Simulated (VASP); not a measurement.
Given:

```
Sn
1.0
    0.00000     3.30476     3.30476
    3.30476     0.00000     3.30476
    3.30476     3.30476     0.00000
Sn
2
Direct
  0.00000   0.00000   0.00000
  0.25000   0.25000   0.25000
```

Level of theory: rev-vdW-DF2, VASP's PBE PAW potentials (set 64) (plane waves; VASP). Numerical set-up: 520 eV cut-off, 10×10×10 Γ-centred mesh, first-order Methfessel-Paxton smearing of 0.10 eV, potentials Sn_d.

Problem. Give the energy at these volumes per atom, relative to the lowest: 33.87, 34.95, 36.03, 37.11, 38.19 Å³.

Solution. 17.7, 4.4, 0.0, 3.1, 12.7 meV/atom. A third-order Birch-Murnaghan fit gives B0 = 37.0 GPa and B0′ = 4.2.

Measured: bulk modulus 42.8 GPa at 0 K (computed value off by -13.5 %), as given by Daniel Mejia-Rodriguez et al., Physical Review B (2018), arXiv:1807.09216 [0 K value with the zero-point phonon effect removed]; a 6.477 Å at 0 K (computed value off by +2.0 %), as given by Daniel Mejia-Rodriguez et al., Physical Review B (2018), arXiv:1807.09216 [static lattice: zero-point anharmonic expansion removed].

The compound is Sn in the diamond structure, grey tin, stable below 13 °C. It was relaxed first, which changed the volume by +6 %.
